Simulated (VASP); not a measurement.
**LaZn: relaxation of cell and atoms with PBEsol**

Crystal: LaZn.

```
La Zn
1.0
     3.69073    0.00000    0.00000
     0.00000    3.69073    0.00000
     0.00000    0.00000    3.69073
La Zn
1 1
Direct
  0.50000 0.50000 0.50000
  0.00000 0.00000 0.00000
```

```json
{
  "Program": "VASP 6.6.1",
  "Task": "relaxation of cell and atoms",
  "Functional": "PBEsol",
  "Potentials or basis": "VASP PAW PBE potentials, release 64 (La, Zn)",
  "Cutoff": "600 eV",
  "k mesh": "12 × 12 × 12",
  "Occupations": "fermi-dirac, width 0.08 eV",
  "Spin": "no spin polarisation",
  "Target pressure": "15 GPa",
  "Dipole correction": "no",
  "Further INCAR settings": "ALGO = Normal; EDIFF = 1e-06; IBRION = 2; EDIFFG = -0.002; NSW = 100; ISIF = 3"
}
```

| Quantity | Value |
| --- | --- |
| Relaxed volume | 20.70 Å³/atom |
| Relaxed cell | a = 3.460 Å, b = 3.460 Å, c = 3.460 Å, α = 90.00°, β = 90.00°, γ = 90.00° |
| Space group after relaxing (to 0.1 Å) | Pm-3m (No. 221) |
| Energy change on relaxing (the run minimises the enthalpy) | +176.5 meV/atom |
| Ionic steps | 8 |
| Pressure after relaxing | 15.0 GPa |
| Band gap on the k mesh | zero (an odd number of electrons rules out a gap without spin polarisation) |

The path:
| step | energy change (eV) | largest force (eV/Å) | pressure (GPa) | volume (Å³) |
| --- | --- | --- | --- | --- |
| 1 | 0.0000 | 0.0000 | -0.04 | 50.27 |
| 2 | 1.3772 | 0.0000 | 38.74 | 34.99 |
| 3 | 0.3324 | 0.0000 | 14.44 | 41.63 |
| 4 | 0.3501 | 0.0000 | 14.92 | 41.44 |
| 5 | 0.3657 | 0.0000 | 15.35 | 41.27 |
| 6 | 0.3425 | 0.0000 | 14.68 | 41.52 |
| 7 | 0.3536 | 0.0000 | 15.02 | 41.40 |
| 8 | 0.3529 | 0.0000 | 15.01 | 41.41 |

Final structure:
```xyz
2
Lattice="3.4596 0.0000 0.0000 0.0000 3.4596 0.0000 0.0000 0.0000 3.4596" Properties=species:S:1:pos:R:3 pbc="T T T"
La    1.7298    1.7298    1.7298
Zn    0.0000    3.4596    0.0000
```

Levels at points of the mesh, in eV from the Fermi level:
```csv
k point,band 8,band 9,band 10,band 11,band 12,band 13,band 14,band 15
"(0.00, 0.00, 0.00)",-7.24,-7.24,-6.53,-0.65,-0.65,2.39,2.39,2.39
"(0.50, 0.00, 0.00)",-7.19,-7.16,-2.83,-2.76,-0.12,1.24,1.24,2.07
"(0.50, 0.50, 0.00)",-7.37,-7.06,-4.87,0.60,0.88,0.88,2.26,2.64
"(0.50, 0.50, 0.50)",-7.05,-7.05,-2.90,-2.90,-2.90,-1.52,2.69,2.69
```

It took 9.2 min on 1 thread of Intel(R) Xeon(R) Platinum 8375C CPU @ 2.90GHz (Ice Lake), on a shared host, peak memory 0.28 GiB.

Caveat: the cell is relaxed towards a set pressure, so the run minimises the enthalpy, not the energy; the volume moved by over 15 % at a fixed basis, so the end points are rough; the PAW data sets were made with another functional, which shifts forces and pressure a little; spin-orbit coupling is left out, which moves the levels of the heavy elements.
